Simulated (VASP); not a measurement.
# AgI: input slips in a band-gap run and what they do, part 2 of 2

Aim: see how common mistakes in a band-structure run show up, on AgI. The starting structure is a measured crystal structure from the Crystallography Open Database. Cell and atoms stay as given unless a step says otherwise.

VASP 6.6.1.

Results so far: reference 1.084 eV; a cutoff far too low 0.570 eV.

The database entry behind the starting cell differs from later determinations by our own check (about 0.3 % short), so it need not match the best structure at ambient conditions.

### Step 5. Bands with a wide metal-type smearing

Level of this step: LDA; plane waves and PAW (I, Ag) (VASP).

A slip made on purpose: a wide metal-type smearing. Against step 2 the input has ISMEAR = 1 and SIGMA = 1 (also changed: NELM).

INCAR reads:

```
SYSTEM = AgI
PREC = Accurate
ENCUT = 350
EDIFF = 1E-06
NELM = 60
ISMEAR = 1
SIGMA = 1
LREAL = .FALSE.
ALGO = Normal
GGA = CA
NBANDS = 21
LORBIT = 11
LWAVE = .FALSE.
LCHARG = .FALSE.
KPAR = 4
```

POSCAR reads:

```
AgI
1.0
    0.0000000000      3.2365000000      3.2365000000
    3.2365000000      0.0000000000      3.2365000000
    3.2365000000      3.2365000000      0.0000000000
I Ag
1 1
Direct
    0.7500000000      0.7500000000      0.7500000000
    0.0000000000      0.0000000000      0.0000000000
```

KPOINTS reads:

```
Automatic mesh
0
Gamma
6 6 6
0 0 0
```

KPOINTS_OPT reads:

```
Line mode
10
Line-mode
Reciprocal
  0.00000000   0.00000000   0.00000000 GAMMA
  0.50000000   0.00000000   0.50000000 X

  0.50000000   0.00000000   0.50000000 X
  0.50000000   0.25000000   0.75000000 W

  0.50000000   0.25000000   0.75000000 W
  0.37500000   0.37500000   0.75000000 K

  0.37500000   0.37500000   0.75000000 K
  0.00000000   0.00000000   0.00000000 GAMMA

  0.00000000   0.00000000   0.00000000 GAMMA
  0.50000000   0.50000000   0.50000000 L

  0.50000000   0.50000000   0.50000000 L
  0.62500000   0.25000000   0.62500000 U

  0.62500000   0.25000000   0.62500000 U
  0.50000000   0.25000000   0.75000000 W

  0.50000000   0.25000000   0.75000000 W
  0.50000000   0.50000000   0.50000000 L

  0.50000000   0.50000000   0.50000000 L
  0.37500000   0.37500000   0.75000000 K

  0.62500000   0.25000000   0.62500000 U
  0.50000000   0.00000000   0.50000000 X
```

PAW data sets: I and Ag (LDA family, release 64).

On the command line:

```console
$ mpirun -np 4 vasp_std
```

Output:

```text
[... set-up lines as in an earlier step ...]
 entering main loop
       N       E                     dE             d eps       ncg     rms          rms(c)
DAV:   1     0.703418855454E+02    0.70342E+02   -0.59595E+03   720   0.519E+02
DAV:   2    -0.349468994202E+01   -0.73837E+02   -0.69252E+02   767   0.139E+02
DAV:   3    -0.610784927387E+01   -0.26132E+01   -0.25965E+01   831   0.259E+01
DAV:   4    -0.614850747523E+01   -0.40658E-01   -0.40653E-01   895   0.315E+00
[...]
DAV:   9    -0.604508546459E+01    0.16175E-04   -0.82703E-05   899   0.958E-02    0.415E-02
DAV:  10    -0.604509203733E+01   -0.65727E-05   -0.64194E-06   770   0.189E-02    0.592E-03
DAV:  11    -0.604509232534E+01   -0.28801E-06   -0.46420E-07   613   0.463E-03
   1 F= -.60450923E+01 E0= -.60896910E+01  d E =0.133796E+00
 Start KPOINTS_OPT (optional k-point list driver)
k-point batch [1-16\100]
       N       E                     dE             ncg
DAV:   1     0.984521813897E+03   -0.43177E+04      704
DAV:   2    -0.233536099699E+03   -0.12181E+04      767
DAV:   3    -0.276806785584E+03   -0.43271E+02      825
DAV:   4    -0.277501325005E+03   -0.69454E+00      893
DAV:   5    -0.277504116262E+03   -0.27913E-02      864
DAV:   6    -0.277504187968E+03   -0.71707E-04      880
DAV:   7    -0.277504190030E+03   -0.20612E-05      731
DAV:   8    -0.277504190125E+03   -0.95691E-07      554
[...]
k-point batch [97-100\100]
       N       E                     dE             ncg
DAV:   1     0.578348490781E+04   -0.16580E+04      176
DAV:   2     0.547796735616E+04   -0.30552E+03      188
DAV:   3     0.546762429979E+04   -0.10343E+02      208
DAV:   4     0.546744312073E+04   -0.18118E+00      225
DAV:   5     0.546744259786E+04   -0.52287E-03      208
DAV:   6     0.546744258763E+04   -0.10233E-04      215
DAV:   7     0.546744258747E+04   -0.15163E-06      192
```

The job ended after 19 s (4 MPI ranks of AMD EPYC 7R43, shared host; peak memory 0.51 GiB; 73 s of CPU time).

From OUTCAR (step 5):

```text
  Total       -1.1215374     -1.1215374     -1.1215374     -0.0000000     -0.0000000     -0.0000000
  in kB      -26.5013206    -26.5013206    -26.5013206     -0.0000000     -0.0000000     -0.0000000
  external PRESSURE =     -26.5013206 kB  Pullay stress =       0.0000000 kB

 POSITION                                       TOTAL-FORCE (eV/Angst)
 -----------------------------------------------------------------------------------
      4.85475      4.85475      4.85475        -0.000000     -0.000000      0.000000
      0.00000      0.00000      0.00000         0.000000      0.000000     -0.000000
 -----------------------------------------------------------------------------------
    total drift:                               -0.000001     -0.000001     -0.000000

  FREE ENERGIE OF THE ION-ELECTRON SYSTEM (eV)
  ---------------------------------------------------
  free  energy   TOTEN  =        -6.0450923253 eV

  energy  without entropy=       -6.1788884272  energy(sigma->0) =       -6.08969103

[... 2 parts as in an earlier step ...]

[... 1 further part left out ...]
[key lines of the parts left out:]
E-fermi :   3.1507
```

With a wide metal-type smearing the gap is 1.089 eV, +0.005 eV from the reference.

### Step 6. Bands with a fixed density without a density file

A slip made on purpose: a fixed density without a density file. Against step 2 the input has ICHARG = 11 (also changed: NELM).

INCAR: that of step 5 with these lines changed.

```diff
@@ -5,4 +5,4 @@
 NELM = 60
-ISMEAR = 1
-SIGMA = 1
+ISMEAR = 0
+SIGMA = 0.03
 LREAL = .FALSE.
@@ -15 +15,2 @@
 KPAR = 4
+ICHARG = 11
```

POSCAR is that of step 5.

KPOINTS is that of step 5.

KPOINTS_OPT is that of step 5.

On the command line:

```console
$ mpirun -np 4 vasp_std
```

Output:

```text
[banner, memory and clock lines left out]
running    4 mpi-ranks, on    1 nodes
[...]
LDA part: xc-table for (Slater(with rela. corr.)+CA(PZ))
 , standard interpolation
 POSCAR, INCAR and KPOINTS ok, starting setup
[...]
WARNING: CHGCAR is incomplete
|                                                                             |
|     EEEEEEE  RRRRRR   RRRRRR   OOOOOOO  RRRRRR      ###     ###     ###     |
|     E        R     R  R     R  O     O  R     R     ###     ###     ###     |
|     E        R     R  R     R  O     O  R     R     ###     ###     ###     |
|     EEEEE    RRRRRR   RRRRRR   O     O  RRRRRR       #       #       #      |
|     E        R   R    R   R    O     O  R   R                               |
|     E        R    R   R    R   O     O  R    R      ###     ###     ###     |
|     EEEEEEE  R     R  R     R  OOOOOOO  R     R     ###     ###     ###     |
|                                                                             |
|     ERROR: charge density could not be read from file CHGCAR for            |
|     ICHARG>10                                                               |
|                                                                             |
|       ---->  I REFUSE TO CONTINUE WITH THIS SICK JOB ... BYE!!! <----       |
|                                                                             |

1
1
1
1
```

Wall time 5 s (4 MPI ranks).

VASP stopped with this message: “ERROR: charge density could not be read from file CHGCAR for ICHARG>10”.

### Step 7. All runs side by side

```csv
run,ended,gap (eV),change (eV),core minutes
reference,converged,1.084,-,2.0
a cutoff far too low,converged,0.57,-0.514,0.613
too few electronic steps,not converged,-,-,0.867
a wide metal-type smearing,converged,1.089,0.005,1.28
a fixed density without a density file,stopped by VASP,-,-,0.333
```

Core minutes are wall time times ranks of the run shown, on a shared host.

### Step 8. Results

* reference gap: 1.084 eV
* gap with a cutoff far too low: 0.570 eV
* gap with a wide metal-type smearing: 1.089 eV
* run with too few electronic steps: not converged
* run with a fixed density without a density file: stopped by VASP

**Reading.** VASP stopped by itself in the run with a fixed density without a density file. The run with too few electronic steps didn't converge. Finished, but with signs in the output that stand out against the reference: a cutoff far too low, with the gap changed by -0.51 eV (signs: a stress of up to 333.0 GPa); a wide metal-type smearing, with the gap changed by less than 0.01 eV (signs: a large entropy term in the energy). Further runs on this material are not shown.

[Lines on the potential files, build, host, timing and source positions are cut from VASP's logs without a mark.]

[Logs are printed without paths, hosts, clocks, repeated set-up lines and the standing remarks that a program may print on its own settings, such as how far it seeks lower states.]

[Hosts, paths, dates, database ids (printed as entryN), source tags and the programs' standing remarks are cut or masked in the printed files.]
